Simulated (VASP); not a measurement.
# ZnIr (P-6m2) in VASP: notebook

ZnIr is run at these levels: PBEsol; tasks: single point.

All numbers are computed with VASP 6.6.1; they aren't measurements. Logs are shortened: lines on timing, memory, paths and dates and some standing lists are left out, and cuts for length are marked.

**1. The cell of the first run**

Symmetry: P-6m2, No. 187, hexagonal system. Conventional cell: a = 2.342 Å, b = 2.342 Å, c = 3.514 Å, α = 90.00°, β = 90.00°, γ = 120.00°. Within 2.9 Å of Zn (site symmetry -6m2) lie 6 Ir at 2.22 Å and 6 Zn at 2.34 Å. Within 2.9 Å of Ir (site symmetry -6m2) lie 6 Zn at 2.22 Å and 6 Ir at 2.34 Å.

**2. Single point, PBEsol**

Contents of INCAR:

```
PREC = Accurate ; ENCUT = 520
EDIFF = 1E-7 ; ISMEAR = -1
SIGMA = 0.05 ; LREAL = F
LASPH = T ; NELM = 80
ALGO = Normal ; ISIF = 2
LWAVE = F ; LCHARG = T
GGA = PS ; LELF = T
LVHAR = T ; NBANDS = 18
```

Contents of KPOINTS:

```
Automatic mesh
0
Gamma
  15 15 9
```

Contents of POSCAR:

```
ZnIr
1.0
    2.3415185477      0.0000000000      0.0000000000
   -1.1707592738      2.0278145457      0.0000000000
    0.0000000000      0.0000000000      3.5144724610
Zn Ir
1 1
Direct
    0.6666666667      0.3333333333      0.5000000000
    0.0000000000      0.0000000000      0.0000000000
```

Potentials or basis: VASP PAW PBE potentials, release 64 (Zn, Ir).

Started as:

```console
$ cat potpaw_PBE.64/Zn/POTCAR potpaw_PBE.64/Ir/POTCAR > POTCAR
$ mpirun -np 1 vasp_std > vasp.out
```

OUTCAR:

```text
PREC = Accurate
   ENCUT = 520
   EDIFF = 1E-7
   ISMEAR = -1
   LREAL = F
   LASPH = T
   NELM = 80
   ISIF = 2
   GGA = PS

 ion  position               nearest neighbor table
   1  0.667  0.333  0.500-   2 2.22   2 2.22   2 2.22   2 2.22   2 2.22   2 2.22   2 3.22   2 3.22
                             2 3.22   2 3.22   2 3.22   2 3.22
   2  0.000  0.000  0.000-   1 2.22   1 2.22   1 2.22   1 2.22   1 2.22   1 2.22   1 3.22   1 3.22
                             1 3.22   1 3.22   1 3.22   1 3.22

  LATTYP: Found a hexagonal cell.
 ALAT       =     2.3415185477
 C/A-ratio  =     1.5009372719

  Lattice vectors:

 A1 = (   2.3415185477,   0.0000000000,   0.0000000000)
 A2 = (  -1.1707592738,   2.0278145457,   0.0000000000)
 A3 = (   0.0000000000,   0.0000000000,   3.5144724610)

Analysis of symmetry for initial positions (statically):
=====================================================================
 Subroutine PRICEL returns:
 Original cell was already a primitive cell.

 Routine SETGRP: Setting up the symmetry group for a
 hexagonal supercell.

 Subroutine GETGRP returns: Found 12 space group operations
 (whereof 12 operations were pure point group operations)
 out of a pool of 24 trial point group operations.

The static configuration has the point symmetry D_3h.

Analysis of symmetry for dynamics (positions and initial velocities):
=====================================================================
 Subroutine PRICEL returns:
 Original cell was already a primitive cell.

 Routine SETGRP: Setting up the symmetry group for a
 hexagonal supercell.

 Subroutine GETGRP returns: Found 12 space group operations
 (whereof 12 operations were pure point group operations)
 out of a pool of 24 trial point group operations.

The dynamic configuration has the point symmetry D_3h.

 Subroutine INISYM returns: Found 12 space group operations
 (whereof 12 operations are pure point group operations),
 and found     1 'primitive' translations

----------------------------------------------------------------------------------------

                                     Primitive cell

  volume of cell :      16.6873

  direct lattice vectors                    reciprocal lattice vectors
     2.341518548  0.000000000  0.000000000     0.427073277  0.246570872  0.000000000
    -1.170759274  2.027814546  0.000000000     0.000000000  0.493141743  0.000000000
     0.000000000  0.000000000  3.514472461     0.000000000  0.000000000  0.284537725

  length of vectors
     2.341518548  2.341518548  3.514472461     0.493141743  0.493141743  0.284537725

  position of ions in fractional coordinates (direct lattice)
     0.666666667  0.333333333  0.500000000
     0.000000000  0.000000000  0.000000000

  ion indices of the primitive-cell ions
   primitive index   ion index
                 1           1
                 2           2

----------------------------------------------------------------------------------------

 KPOINTS: Automatic mesh

Automatic generation of k-mesh.
 Grid dimensions read from file:
 generate k-points for:   15   15    9

 Generating k-lattice:

  Cartesian coordinates                     Fractional coordinates (reciprocal lattice)
     0.028471552  0.016438058  0.000000000     0.066666667 -0.000000000  0.000000000
     0.000000000  0.032876116  0.000000000     0.000000000  0.066666667  0.000000000
     0.000000000  0.000000000  0.031615303     0.000000000  0.000000000  0.111111111

  Length of vectors
     0.032876116  0.032876116  0.031615303

  Shift w.r.t. Gamma in fractional coordinates (k-lattice)
     0.000000000  0.000000000  0.000000000

 Subroutine IBZKPT returns following result:
 ===========================================

 Found    135 irreducible k-points:

 Following reciprocal coordinates:
            Coordinates               Weight
  0.000000  0.000000  0.000000      1.000000
  0.066667  0.000000  0.000000      6.000000
  0.133333  0.000000  0.000000      6.000000
  0.200000  0.000000  0.000000      6.000000
  0.266667  0.000000  0.000000      6.000000
  0.333333  0.000000  0.000000      6.000000
[... 16 lines left out ...]
  0.333333  0.200000  0.000000     12.000000
  0.400000  0.200000  0.000000      6.000000
 [... further k-points ...]
   k-points           NKPTS =    135   k-points in BZ     NKDIM =    135   number of bands    NBANDS=     18
   number of dos      NEDOS =    301   number of ions     NIONS =      2
   total plane-waves  NPLWV =   9072
   dimension x,y,z NGX =    18 NGY =   18 NGZ =   28
   dimension x,y,z NGXF=    36 NGYF=   36 NGZF=   56
   ions per type =               1   1
   NGX,Y,Z   is equivalent  to a cutoff of  12.78, 12.78, 13.24 a.u.
   NGXF,Y,Z  is equivalent  to a cutoff of  25.56, 25.56, 26.49 a.u.
 SYSTEM =  unknown system
   PREC   = accura    normal or accurate (medium, high low for compatibility)
   ISTART =      0    job   : 0-new  1-cont  2-samecut
   ICHARG =      2    charge: 1-file 2-atom 10-const
   ISPIN  =      1    spin polarized calculation?
   LNONCOLLINEAR =      F non collinear calculations
   LSORBIT =      F    spin-orbit coupling
   LASPH  =      T    aspherical Exc in radial PAW
   ENCUT  =  520.0 eV  38.22 Ry    6.18 a.u.   4.35  4.35  6.53*2*pi/ulx,y,z
   NELM   =     80;   NELMIN=  2; NELMDL= -5     # of ELM steps
   EDIFF  = 0.1E-06   stopping-criterion for ELM
   LREAL  =      F    real-space projection
   EDIFFG = 0.1E-05   stopping-criterion for IOM
   NSW    =      0    number of steps for IOM
   IBRION =     -1    ionic relax: 0-MD 1-quasi-New 2-CG
   NFREE  =      0    steps in history (QN), initial steepest desc. (CG)
   ISIF   =      2    stress and relaxation
   ISYM   =      2    0-nonsym 1-usesym 2-fastsym
   POTIM  = 0.5000    time-step for ionic-motion
   TEBEG  =    0.0;   TEEND  =   0.0 temperature during run
   PSTRESS=    0.0 pullay stress
   NELECT =      21.0000    total number of electrons
   NUPDOWN=      -1.0000    fix difference up-down
   EMIN   =  10.00;   EMAX   =-10.00  energy-range for DOS
   EFERMI =   0.00;   METHOD = LEGACY
   ISMEAR =    -1;   SIGMA  =   0.05  broadening in eV -4-tet -1-fermi 0-gaus
   EFERMI_NEDOS =   21; number of points for ismear=-14 and -15
   IALGO  =     38    algorithm
   IMIX   =      4    mixing-type and parameters
     AMIX     =   0.40;   BMIX     =  1.00
     AMIX_MAG =   1.60;   BMIX_MAG =  1.00
  volume/ion in A,a.u.               =       8.34        56.31
  Fermi-wavevector in a.u.,A,eV,Ry     =   1.767472  3.340038 42.504031  3.123958
  Thomas-Fermi vector in A             =   2.834851
   LORBIT       =      0    0 simple, 1 ext, 2 COOP (PROOUT), +10 PAW based schemes
   GGA     = PS    functional components
   LHFCALC =     F    Hartree Fock is set to
   AEXX    =    0.0000 exact exchange contribution
   IVDW    =     0    specifies the selected vdW correction
   LEPSILON=     F    determine dielectric tensor
   LRPA    =     F    only Hartree local field effects (RPA)
 non-spin polarized calculation
  energy-cutoff  :      520.00
  volume of cell :       16.69
 maximum number of plane-waves:       475
 NGX is ok and might be reduce to    18
   NGX =  9   NGY =  9   NGZ = 13

 number of electron      20.9999993 magnetization

 Free energy of the ion-electron system (eV)
  ---------------------------------------------------
  ext. energy  EPLUGINS =         0.00000000
  ---------------------------------------------------
  free energy    TOTEN  =        -3.36445019 eV

  energy without entropy =       -3.35724385  energy(sigma->0) =       -3.36084702

 E-fermi :  14.5484     XC(G=0): -16.3888

 val. band max:       14.5459644580   @ k =   0.2667   0.0667   0.2222
 cond. band min:      14.5590808724   @ k =   0.2000   0.1333   0.2222
 fundamental gap:      0.0131164145
 Fermi energy:        14.5483791780

 k-point     1 :       0.0000    0.0000    0.0000
  band No.  band energies     occupation
      1      -1.7691      2.00000
      2       1.5880      2.00000
      3       4.6142      2.00000
      4       4.6142      2.00000
      5       5.2299      2.00000
      6       5.2299      2.00000
[... 10 lines left out ...]
     17      38.0209      0.00000
     18      38.4290      0.00000

 k-point     2 :       0.0667    0.0000    0.0000
  band No.  band energies     occupation
      1      -1.5454      2.00000
      2       1.7555      2.00000
      3       4.5369      2.00000
      4       4.6813      2.00000
      5       5.1610      2.00000
      6       5.1935      2.00000
[... 10 lines left out ...]
     17      37.7665      0.00000
     18      38.9707      0.00000

 k-point     3 :       0.1333    0.0000    0.0000
  band No.  band energies     occupation
      1      -0.9168      2.00000
      2       2.1741      2.00000
      3       4.3421      2.00000
      4       4.8726      2.00000
      5       4.9455      2.00000
      6       5.0909      2.00000
[... 10 lines left out ...]
     17      36.2028      0.00000
     18      38.9410      0.00000

 k-point     4 :       0.2000    0.0000    0.0000
  band No.  band energies     occupation
      1       0.0006      2.00000
      2       2.5661      2.00000
      3       4.1516      2.00000
      4       4.5634      2.00000
      5       4.9408      2.00000
      6       5.1600      2.00000
[... 375 lines left out ...]
      4       4.0472      2.00000
      5       4.5584      2.00000
      6       6.9728      2.00000
[... 10 lines left out ...]
     17      35.4940      0.00000
     18      38.0082      0.00000

 k-point    23 :       0.3333    0.2000    0.0000
  band No.  band energies     occupation
      1       2.5634      2.00000
      2       2.8297      2.00000
      3       3.2469      2.00000
      4       4.4756      2.00000
      5       4.5514      2.00000
      6       6.8768      2.00000
[... 10 lines left out ...]
     17      33.7879      0.00000
     18      36.2229      0.00000

 k-point    24 :       0.4000    0.2000    0.0000
  band No.  band energies     occupation
      1       2.4573      2.00000
      2       2.7847      2.00000
      3       3.2642      2.00000
      4       4.5536      2.00000
      5       4.6337      2.00000
      6       6.8202      2.00000
[... 10 lines left out ...]
     17      34.1667      0.00000
     18      34.7297      0.00000

 [... further k-points ...]
[... 5 lines left out ...]
  --------------------------------------------------------------------------------------
  -------------------------------------------------------------------------------------
  Total       41.7384126     41.7384126     42.1205353      0.0000000      0.0000000      0.0000000
  in kB     4007.3800296   4007.3800295   4044.0683163      0.0000001      0.0000000      0.0000000
  external PRESSURE =    4019.6094585 kB  Pullay stress =       0.0000000 kB

 VOLUME and BASIS-vectors are now :
 -----------------------------------------------------------------------------
  energy-cutoff  :      520.00
  volume of cell :       16.69
      direct lattice vectors                 reciprocal lattice vectors
     2.341518548  0.000000000  0.000000000     0.427073277  0.246570872  0.000000000
    -1.170759274  2.027814546  0.000000000     0.000000000  0.493141743  0.000000000
     0.000000000  0.000000000  3.514472461     0.000000000  0.000000000  0.284537725

 POSITION                                       TOTAL-FORCE (eV/Angst)
 -----------------------------------------------------------------------------------
      1.17076      0.67594      1.75724         0.000000      0.000000      0.000000
      0.00000      0.00000      0.00000         0.000000      0.000000      0.000000
 -----------------------------------------------------------------------------------
    total drift:                                0.000000     -0.000000      0.000000

  FREE ENERGIE OF THE ION-ELECTRON SYSTEM (eV)
  ---------------------------------------------------
  free  energy   TOTEN  =        -3.3644501939 eV

  energy  without entropy=       -3.3572438503  energy(sigma->0) =       -3.36084702
```

Wall time 18 s (1 thread of Intel Xeon 6975P-C (Granite Rapids), shared host); peak memory 0.16 GiB.

Results:

| Quantity | Value |
| --- | --- |
| Free energy | -3.3645 eV |
| Pressure | 402.0 GPa |
| Band gap on the k mesh | zero (an odd number of electrons leaves a band half filled) |

Caveat: the PAW data sets were made with another functional, which shifts forces and pressure a little; spin-orbit coupling is left out, which moves the levels of the heavy elements.

**3. Single point, PBEsol (8.34 Å³/atom)**

Contents of INCAR:

```
SYSTEM = ZnIr
PREC     = Accurate       ! precision mode
ENCUT    = 520            ! plane-wave cutoff, eV
EDIFF    = 1E-7           ! SCF threshold, eV
ISMEAR   = -1             ! smearing method
SIGMA    = 0.05           ! smearing width, eV
LREAL    = .FALSE.        ! projectors in reciprocal space
LASPH    = .TRUE.         ! aspherical terms in the spheres
NELM     = 80             ! most SCF steps
ALGO     = Normal         ! electronic algorithm
ISIF     = 2              ! what is computed and relaxed
LWAVE    = .FALSE.        ! write WAVECAR
LCHARG   = .TRUE.         ! write CHGCAR
GGA      = PS             ! functional
LELF     = .TRUE.         ! ELF
LVHAR    = .TRUE.       
NBANDS   = 18             ! bands
```

Contents of KPOINTS:

```
regular mesh
0
G
  15 15 9
  0 0 0
```

POSCAR is that of step 2.

Potentials or basis: VASP PAW PBE potentials, release 64 (Zn, Ir).

Started as:

```console
$ cat potpaw_PBE.64/Zn/POTCAR potpaw_PBE.64/Ir/POTCAR > POTCAR
$ mpirun -np 1 vasp_std > vasp.out
```

Run time: 18 s. Hardware: 1 thread of Intel Xeon 6975P-C (Granite Rapids), shared host; peak memory 0.16 GiB.

The run converged. Its results:

```yaml
Free_energy: -3.3645 eV
Pressure: 402.0 GPa
Band_gap_on_the_k_mesh: zero (an odd number of electrons leaves a band half filled)
```

Stress tensor (GPa, compression positive):
```
400.74   0.00   0.00
  0.00 400.74   0.00
  0.00   0.00 404.41
```

Levels at points of the mesh, in eV from the Fermi level:
```tsv
k point	band 7	band 8	band 9	band 10	band 11	band 12	band 13	band 14
(0.00, 0.00, 0.00)	-8.22	-5.65	-5.65	-1.88	-0.01	-0.01	10.39	14.76
```

Caveat: the cell differs from its parent crystal (volume scaled by 0.6); the PAW data sets were made with another functional, which shifts forces and pressure a little; spin-orbit coupling is left out, which moves the levels of the heavy elements.

**4. Single point, PBEsol**

This run uses another cell than the first one, of 10.43 Å³/atom.

Contents of INCAR:

```
SYSTEM = ZnIr
PREC     = Accurate       ! precision mode
ENCUT    = 520            ! plane-wave cutoff, eV
EDIFF    = 1E-7           ! SCF threshold, eV
ISMEAR   = -1             ! smearing method
SIGMA    = 0.05           ! smearing width, eV
LREAL    = .False.        ! projectors in reciprocal space
LASPH    = .True.         ! aspherical terms in the spheres
NELM     = 60             ! most SCF steps
ALGO     = Normal         ! electronic algorithm
ISIF     = 2              ! what is computed and relaxed
LWAVE    = .False.        ! write WAVECAR
LCHARG   = .False.        ! write CHGCAR
GGA      = PS             ! functional
NBANDS   = 18             ! bands
```

Contents of KPOINTS:

```
Automatic mesh
0
Gamma
  15 15 9
  0 0 0
```

Contents of POSCAR:

```
ZnIr
1.0
    2.5208168525      0.0000000000      0.0000000000
   -1.2604084263      2.1830914326      0.0000000000
    0.0000000000      0.0000000000      3.7903802020
Zn Ir
1 1
Direct
    0.6666666667      0.3333333333      0.5000000000
    0.0000000000      0.0000000000      0.0000000000
```

Started as:

```console
$ cat potpaw_PBE.64/Zn/POTCAR potpaw_PBE.64/Ir/POTCAR > POTCAR
$ mpirun -np 1 vasp_std > vasp.out
```

It took 21 s on 1 thread of Intel Xeon 6975P-C (Granite Rapids), shared host; peak memory 0.17 GiB.

The run converged. Its results:

```
Free energy            : -9.6965 eV
Pressure               : 129.9 GPa
Band gap on the k mesh : zero (an odd number of electrons leaves a band half filled)
```

Stress tensor (GPa, compression positive):
```
129.59   0.00   0.00
  0.00 129.59   0.00
  0.00   0.00 130.57
```

Levels at points of the mesh, in eV from the Fermi level:
| k point | band 8 | band 9 | band 10 | band 11 | band 12 | band 13 |
| --- | --- | --- | --- | --- | --- | --- |
| (0.00, 0.00, 0.00) | -4.05 | -4.05 | -1.47 | -0.01 | -0.01 | 7.94 |

Caveat: the PAW data sets were made with another functional, which shifts forces and pressure a little; spin-orbit coupling is left out, which moves the levels of the heavy elements.

**5. Single point, PBEsol**

This run uses another cell than the first one, of 12.52 Å³/atom.

Contents of INCAR:

```
SYSTEM = ZnIr
PREC     = Accurate       ! precision mode
ENCUT    = 520            ! plane-wave cutoff, eV
EDIFF    = 1E-7           ! SCF threshold, eV
ISMEAR   = -1             ! smearing method
SIGMA    = 0.05           ! smearing width, eV
LREAL    = .FALSE.        ! projectors in reciprocal space
LASPH    = .TRUE.         ! aspherical terms in the spheres
NELM     = 100            ! most SCF steps
ALGO     = Normal         ! electronic algorithm
ISIF     = 2              ! what is computed and relaxed
LWAVE    = .FALSE.        ! write WAVECAR
LCHARG   = .TRUE.         ! write CHGCAR
GGA      = PS             ! functional
LELF     = .TRUE.         ! ELF
LVHAR    = .TRUE.       
NBANDS   = 18             ! bands
```

Contents of KPOINTS:

```
Automatic mesh
0
G
  15 15 9
  0 0 0
```

Contents of POSCAR:

```
ZnIr
1.0
    2.6779799871      0.0000000000      0.0000000000
   -1.3389899935      2.3191986996      0.0000000000
    0.0000000000      0.0000000000      4.0302496962
Zn Ir
1 1
Direct
    0.6666666667      0.3333333333      0.5000000000
    0.0000000000      0.0000000000      0.0000000000
```

Started as:

```console
$ cat potpaw_PBE.64/Zn/POTCAR potpaw_PBE.64/Ir/POTCAR > POTCAR
$ mpirun -np 1 vasp_std > vasp.out
```

It took 21 s on 1 thread of Intel Xeon 6975P-C (Granite Rapids), shared host; peak memory 0.18 GiB.

The run converged. Its results:

```
Free energy            : -11.5480 eV
Pressure               : 27.9 GPa
Band gap on the k mesh : zero (an odd number of electrons leaves a band half filled)
```

Stress tensor (GPa, compression positive):
```
27.82  0.00  0.00
 0.00 27.82  0.00
 0.00  0.00 28.14
```

Levels at points of the mesh, in eV from the Fermi level:
| k point | band 8 | band 9 | band 10 | band 11 | band 12 | band 13 |
| --- | --- | --- | --- | --- | --- | --- |
| (0.00, 0.00, 0.00) | -3.08 | -3.08 | -1.02 | -0.02 | -0.02 | 6.29 |

Caveat: the PAW data sets were made with another functional, which shifts forces and pressure a little; spin-orbit coupling is left out, which moves the levels of the heavy elements.

**6. Overview**

| cell | gap on the mesh (eV) | pressure (GPa) |
| --- | --- | --- |
| a = 2.342, b = 2.342, c = 3.514 Å, angles 90.0, 90.0, 120.0°, 2 atoms | none | 402.0 |
| a = 2.521, b = 2.521, c = 3.790 Å, angles 90.0, 90.0, 120.0°, 2 atoms | none | 129.9 |
| a = 2.678, b = 2.678, c = 4.030 Å, angles 90.0, 90.0, 120.0°, 2 atoms | none | 27.9 |

Alike in all rows: task single point; level PBEsol; potentials or basis VASP PAW PBE potentials, release 64 (Zn, Ir); no spin polarisation; k mesh 15 × 15 × 9; cutoff (eV) 520; smearing fermi-dirac 0.05 eV.

Caveats: the PAW data sets were made with another functional, which shifts forces and pressure a little; spin-orbit coupling is left out, which moves the levels of the heavy elements.

Absolute energies hang on the potentials; compare differences alone.
